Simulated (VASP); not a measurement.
# SnF4 (I4/mmm) in VASP: a series of runs, part 2 of 2

VASP 6.6.1.

## Step 3: Single point, PBEsol (volume scaled by 1.03, then relaxed in part)

File INCAR:

```
SYSTEM = SnF4
PREC = Accurate ; ENCUT = 520
EDIFF = 1E-6 ; ISMEAR = 0
SIGMA = 0.02 ; LREAL = .False.
LASPH = .True. ; NELM = 60
ALGO = Normal ; ISIF = 2
LWAVE = .False. ; LCHARG = .True.
GGA = PS ; LELF = .True.
LVHAR = .True. ; NBANDS = 29
```

File KPOINTS:

```
regular mesh
0
Gamma
  8 8 8
  0 0 0
```

File POSCAR:

```
SnF4
1.0
   -2.0565301413      2.0565301413      4.1843071148
    2.0565301413     -2.0565301413      4.1843071148
    2.0565301413      2.0565301413     -4.1843071148
Sn F
1 4
Direct
    0.0000000000      0.0000000000      0.0000000000
    0.2255282568      0.2255282568      0.0000000000
    0.7744717432      0.7744717432      0.0000000000
    0.5000000000      0.0000000000      0.5000000000
    0.0000000000      0.5000000000      0.5000000000
```

Potentials or basis: VASP PAW PBE potentials, release 64 (Sn_d, F).

Launch:

```console
cat potpaw_PBE.64/Sn_d/POTCAR potpaw_PBE.64/F/POTCAR > POTCAR
mpirun -np 1 vasp_std > vasp.out
```

OUTCAR:

```text
SYSTEM = SnF4
   PREC = Accurate
   ENCUT = 520
   EDIFF = 1E-6
   ISMEAR = 0
   LREAL = .False.
   LASPH = .True.
   NELM = 60
   ISIF = 2
   GGA = PS

 ion  position               nearest neighbor table
   1  0.000  0.000  0.000-   2 1.89   3 1.89   4 2.06   5 2.06   5 2.06   4 2.06
   2  0.226  0.226  0.000-   1 1.89
   3  0.774  0.774  0.000-   1 1.89
   4  0.500  0.000  0.500-   1 2.06   1 2.06
   5  0.000  0.500  0.500-   1 2.06   1 2.06

  LATTYP: Found a body centered tetragonal cell.
 ALAT       =     4.1130602826
 C/A-ratio  =     2.0346441955

  Lattice vectors:

 A1 = (  -2.0565301413,   2.0565301413,   4.1843071148)
 A2 = (   2.0565301413,  -2.0565301413,   4.1843071148)
 A3 = (   2.0565301413,   2.0565301413,  -4.1843071148)

Analysis of symmetry for initial positions (statically):
=====================================================================
 Subroutine PRICEL returns:
 Original cell was already a primitive cell.

 Routine SETGRP: Setting up the symmetry group for a
 body centered tetragonal supercell.

 Subroutine GETGRP returns: Found 16 space group operations
 (whereof 16 operations were pure point group operations)
 out of a pool of 16 trial point group operations.

The static configuration has the point symmetry D_4h.

Analysis of symmetry for dynamics (positions and initial velocities):
=====================================================================
 Subroutine PRICEL returns:
 Original cell was already a primitive cell.

 Routine SETGRP: Setting up the symmetry group for a
 body centered tetragonal supercell.

 Subroutine GETGRP returns: Found 16 space group operations
 (whereof 16 operations were pure point group operations)
 out of a pool of 16 trial point group operations.

The dynamic configuration has the point symmetry D_4h.

 Subroutine INISYM returns: Found 16 space group operations
 (whereof 16 operations are pure point group operations),
 and found     1 'primitive' translations

----------------------------------------------------------------------------------------

                                     Primitive cell

  volume of cell :      70.7870

  direct lattice vectors                    reciprocal lattice vectors
    -2.056530141  2.056530141  4.184307115     0.000000000  0.243127971  0.119494097
     2.056530141 -2.056530141  4.184307115     0.243127971  0.000000000  0.119494097
     2.056530141  2.056530141 -4.184307115     0.243127971  0.243127971  0.000000000

  length of vectors
     5.095788308  5.095788308  5.095788308     0.270905979  0.270905979  0.343834874

  position of ions in fractional coordinates (direct lattice)
     0.000000000  0.000000000  0.000000000
     0.225528257  0.225528257  0.000000000
     0.774471743  0.774471743  0.000000000
     0.500000000  0.000000000  0.500000000
     0.000000000  0.500000000  0.500000000

  ion indices of the primitive-cell ions
   primitive index   ion index
                 1           1
                 2           2
                 3           3
                 4           4
                 5           5

----------------------------------------------------------------------------------------

 KPOINTS: regular mesh

Automatic generation of k-mesh.
 Grid dimensions read from file:
 generate k-points for:    8    8    8

 Generating k-lattice:

  Cartesian coordinates                     Fractional coordinates (reciprocal lattice)
     0.000000000  0.030390996  0.014936762     0.125000000  0.000000000  0.000000000
     0.030390996  0.000000000  0.014936762     0.000000000  0.125000000  0.000000000
     0.030390996  0.030390996  0.000000000     0.000000000  0.000000000  0.125000000

  Length of vectors
     0.033863247  0.033863247  0.042979359

  Shift w.r.t. Gamma in fractional coordinates (k-lattice)
     0.000000000  0.000000000  0.000000000

 Subroutine IBZKPT returns following result:
 ===========================================

 Found     59 irreducible k-points:

 Following reciprocal coordinates:
            Coordinates               Weight
  0.000000  0.000000  0.000000      1.000000
  0.125000 -0.000000  0.000000      8.000000
  0.250000 -0.000000  0.000000      8.000000
  0.375000 -0.000000  0.000000      8.000000
  0.500000 -0.000000  0.000000      4.000000
  0.125000  0.125000  0.000000      8.000000
[... 16 lines left out ...]
  0.250000  0.125000  0.125000     16.000000
  0.375000  0.125000  0.125000      8.000000
 [... further k-points ...]
   k-points           NKPTS =     59   k-points in BZ     NKDIM =     59   number of bands    NBANDS=     29
   number of dos      NEDOS =    301   number of ions     NIONS =      5
   total plane-waves  NPLWV =  64000
   dimension x,y,z NGX =    40 NGY =   40 NGZ =   40
   dimension x,y,z NGXF=    80 NGYF=   80 NGZF=   80
   ions per type =               1   4
   NGX,Y,Z   is equivalent  to a cutoff of  13.05, 13.05, 13.05 a.u.
   NGXF,Y,Z  is equivalent  to a cutoff of  26.10, 26.10, 26.10 a.u.
 SYSTEM =  SnF4
   PREC   = accura    normal or accurate (medium, high low for compatibility)
   ISTART =      0    job   : 0-new  1-cont  2-samecut
   ICHARG =      2    charge: 1-file 2-atom 10-const
   ISPIN  =      1    spin polarized calculation?
   LNONCOLLINEAR =      F non collinear calculations
   LSORBIT =      F    spin-orbit coupling
   LASPH  =      T    aspherical Exc in radial PAW
   ENCUT  =  520.0 eV  38.22 Ry    6.18 a.u.   9.47  9.47  9.47*2*pi/ulx,y,z
   NELM   =     60;   NELMIN=  2; NELMDL= -5     # of ELM steps
   EDIFF  = 0.1E-05   stopping-criterion for ELM
   LREAL  =      F    real-space projection
[... 7 lines left out ...]
   TEBEG  =    0.0;   TEEND  =   0.0 temperature during run
   PSTRESS=    0.0 pullay stress
   NELECT =      42.0000    total number of electrons
   NUPDOWN=      -1.0000    fix difference up-down
   EMIN   =  10.00;   EMAX   =-10.00  energy-range for DOS
   EFERMI =   0.00;   METHOD = LEGACY
   ISMEAR =     0;   SIGMA  =   0.02  broadening in eV -4-tet -1-fermi 0-gaus
   EFERMI_NEDOS =   21; number of points for ismear=-14 and -15
   IALGO  =     38    algorithm
   IMIX   =      4    mixing-type and parameters
     AMIX     =   0.40;   BMIX     =  1.00
     AMIX_MAG =   1.60;   BMIX_MAG =  1.00
  volume/ion in A,a.u.               =      14.16        95.54
  Fermi-wavevector in a.u.,A,eV,Ry     =   1.375646  2.599594 25.747692  1.892402
  Thomas-Fermi vector in A             =   2.500963
   LORBIT       =      0    0 simple, 1 ext, 2 COOP (PROOUT), +10 PAW based schemes
   GGA     = PS    functional components
   LHFCALC =     F    Hartree Fock is set to
   AEXX    =    0.0000 exact exchange contribution
   IVDW    =     0    specifies the selected vdW correction
   LEPSILON=     F    determine dielectric tensor
   LRPA    =     F    only Hartree local field effects (RPA)
 non-spin polarized calculation
 Gauss-broadening in eV      SIGMA  =   0.02
  energy-cutoff  :      520.00
  volume of cell :       70.79
 maximum number of plane-waves:      1928
 NGX is ok and might be reduce to    40
   NGX = 19   NGY = 19   NGZ = 19

 number of electron      41.9999982 magnetization

 Free energy of the ion-electron system (eV)
  ---------------------------------------------------
  ext. energy  EPLUGINS =         0.00000000
  ---------------------------------------------------
  free energy    TOTEN  =       -23.85281987 eV

  energy without entropy =      -23.85281987  energy(sigma->0) =      -23.85281987

 E-fermi :  -0.7263     XC(G=0):  -9.4549

 val. band max:       -0.8593810608   @ k =   0.5000   0.5000   0.0000
 cond. band min:       2.4098967499   @ k =   0.0000   0.0000   0.0000
 fundamental gap:      3.2692778107
 Fermi energy:        -0.7262998024

 k-point     1 :       0.0000    0.0000    0.0000
  band No.  band energies     occupation
      1     -22.8470      2.00000
      2     -22.7341      2.00000
      3     -22.2156      2.00000
      4     -20.6431      2.00000
      5     -19.9297      2.00000
      6     -19.7730      2.00000
[... 21 lines left out ...]
     28      15.0355      0.00000
     29      15.2440      0.00000
[... 705 lines left out ...]
 k-point    24 :       0.3750    0.1250    0.1250
  band No.  band energies     occupation
      1     -22.5056      2.00000
      2     -22.1641      2.00000
      3     -22.0493      2.00000
      4     -20.7661      2.00000
      5     -19.9527      2.00000
      6     -19.8387      2.00000
[... 21 lines left out ...]
     28      14.6245      0.00000
     29      15.2628      0.00000

 [... further k-points ...]
[... 5 lines left out ...]
  --------------------------------------------------------------------------------------
  -------------------------------------------------------------------------------------
  Total       -0.0859984     -0.0859984      0.3772672      0.0000000      0.0000000      0.0000000
  in kB       -1.9464672     -1.9464672      8.5389787      0.0000000      0.0000000      0.0000000
  external PRESSURE =       1.5486814 kB  Pullay stress =       0.0000000 kB

 VOLUME and BASIS-vectors are now :
 -----------------------------------------------------------------------------
  energy-cutoff  :      520.00
  volume of cell :       70.79
      direct lattice vectors                 reciprocal lattice vectors
    -2.056530141  2.056530141  4.184307115     0.000000000  0.243127971  0.119494097
     2.056530141 -2.056530141  4.184307115     0.243127971  0.000000000  0.119494097
     2.056530141  2.056530141 -4.184307115     0.243127971  0.243127971  0.000000000

 POSITION                                       TOTAL-FORCE (eV/Angst)
 -----------------------------------------------------------------------------------
      0.00000      0.00000      0.00000         0.000000      0.000000     -0.000000
      0.00000      0.00000      1.88736        -0.000000     -0.000000      0.203521
      0.00000      0.00000      6.48126         0.000000      0.000000     -0.203521
      0.00000      2.05653      0.00000         0.000000      0.000000     -0.000000
      2.05653      0.00000      0.00000         0.000000      0.000000     -0.000000
 -----------------------------------------------------------------------------------
    total drift:                               -0.000000     -0.000000      0.000000

  FREE ENERGIE OF THE ION-ELECTRON SYSTEM (eV)
  ---------------------------------------------------
  free  energy   TOTEN  =       -23.8528198681 eV

  energy  without entropy=      -23.8528198681  energy(sigma->0) =      -23.85281987
```

Wall time 4 min (1 thread of Oxide Virtual Turin-like, shared host); peak memory 0.26 GiB.

What came out:

```yaml
Free_energy: -23.8528 eV
Pressure: 0.2 GPa
Largest_force: 0.204 eV/Å
Band_gap_on_the_k_mesh: 3.27 eV, indirect (least direct gap 3.53 eV)
```

Forces in eV/Å, atoms in the order of the input:
```
Sn   0.000  0.000  0.000
F    0.000  0.000  0.204
F    0.000  0.000 -0.204
F    0.000  0.000  0.000
F    0.000  0.000  0.000
```

Levels at points of the mesh, in eV from the valence-band top:
| k point | band 17 | band 18 | band 19 | band 20 | band 21 | band 22 | band 23 | band 24 | band 25 | band 26 |
| --- | --- | --- | --- | --- | --- | --- | --- | --- | --- | --- |
| (0.00, 0.00, 0.00) | -1.26 | -1.07 | -1.07 | -0.26 | -0.26 | 3.27 | 11.15 | 12.32 | 12.32 | 13.47 |
| (0.50, 0.00, 0.00) | -1.29 | -0.80 | -0.68 | -0.60 | -0.42 | 5.72 | 9.01 | 11.51 | 11.92 | 13.56 |
| (0.50, 0.50, 0.00) | -1.32 | -1.03 | -0.60 | -0.35 | 0.00 | 7.46 | 8.49 | 8.95 | 11.04 | 13.29 |
| (0.50, 0.50, 0.50) | -1.79 | -0.98 | -0.98 | -0.18 | -0.18 | 4.27 | 10.08 | 12.00 | 12.72 | 12.72 |

Caveat: the PAW data sets were made with another functional, which shifts forces and pressure a little; spin-orbit coupling is left out, which moves the levels of the heavy elements. A k mesh can miss the band edges.

## Step 4: Single point, PBEsol (volume scaled by 1.06, then relaxed in part)

File INCAR:

```
PREC     = Accurate       # precision mode
ENCUT    = 520            # plane-wave cutoff, eV
EDIFF    = 1E-6           # SCF threshold, eV
ISMEAR   = 0              # smearing method
SIGMA    = 0.02           # smearing width, eV
LREAL    = False          # projectors in reciprocal space
LASPH    = True           # aspherical terms in the spheres
NELM     = 60             # most SCF steps
ALGO     = Normal         # electronic algorithm
ISIF     = 2              # what is computed and relaxed
LWAVE    = False          # write WAVECAR
LCHARG   = True           # write CHGCAR
GGA      = PS             # functional
LELF     = True           # ELF
LVHAR    = True         
NBANDS   = 29             # bands
```

File KPOINTS:

```
regular mesh
0
Gamma
  8 8 8
```

File POSCAR:

```
SnF4
1.0
   -2.0596595029      2.0596595029      4.2931048134
    2.0596595029     -2.0596595029      4.2931048134
    2.0596595029      2.0596595029     -4.2931048134
Sn F
1 4
Direct
    0.0000000000      0.0000000000      0.0000000000
    0.2196602980      0.2196602980      0.0000000000
    0.7803397020      0.7803397020      0.0000000000
    0.5000000000      0.0000000000      0.5000000000
    0.0000000000      0.5000000000      0.5000000000
```

Launch:

```console
cat potpaw_PBE.64/Sn_d/POTCAR potpaw_PBE.64/F/POTCAR > POTCAR
mpirun -np 1 vasp_std > vasp.out
```

It took 4.1 min on 1 thread of Oxide Virtual Turin-like, shared host; peak memory 0.26 GiB.

Results (log left out):

```
Free energy            : -23.8458 eV
Pressure               : -0.1 GPa
Largest force          : 0.204 eV/Å
Band gap on the k mesh : 3.29 eV, indirect (least direct gap 3.56 eV)
```

Forces on the atoms (eV/Å):
```
Sn   0.000  0.000  0.000
F    0.000  0.000  0.204
F    0.000  0.000 -0.204
F    0.000  0.000  0.000
F    0.000  0.000  0.000
```

Stress tensor (GPa, compression positive):
```
-0.47  0.00  0.00
 0.00 -0.47  0.00
 0.00  0.00  0.55
```

Levels at points of the mesh, in eV from the valence-band top:
```tsv
k point	band 18	band 19	band 20	band 21	band 22	band 23	band 24	band 25
(0.00, 0.00, 0.00)	-1.02	-1.02	-0.27	-0.27	3.29	10.96	12.29	12.29
(0.50, 0.00, 0.00)	-0.81	-0.66	-0.59	-0.40	5.69	8.94	11.44	11.88
(0.50, 0.50, 0.00)	-1.04	-0.61	-0.39	0.00	7.43	8.48	8.89	11.04
(0.50, 0.50, 0.50)	-0.96	-0.96	-0.19	-0.19	4.23	9.98	11.78	12.65
```

Caveat: the PAW data sets were made with another functional, which shifts forces and pressure a little; spin-orbit coupling is left out, which moves the levels of the heavy elements. A k mesh can miss the band edges.

## Step 5: Summary

```tsv
cell	gap on the mesh (eV)	pressure (GPa)	largest force (eV/Å)
a = 5.006 Å, angles 131.6, 131.6, 70.9°, 5 atoms	3.26	0.6	0.20
a = 5.096 Å, angles 132.4, 132.4, 69.6°, 5 atoms	3.27	0.2	0.20
a = 5.188 Å, angles 133.2, 133.2, 68.3°, 5 atoms	3.29	-0.1	0.20
```

Alike in all rows: task single point; level PBEsol; potentials or basis VASP PAW PBE potentials, release 64 (Sn_d, F); no spin polarisation; k mesh 8 × 8 × 8; cutoff (eV) 520; smearing gaussian 0.02 eV.

Caveats: the PAW data sets were made with another functional, which shifts forces and pressure a little; spin-orbit coupling is left out, which moves the levels of the heavy elements.

Total energies depend on the potentials used, so only differences within one code and one set of settings carry meaning.
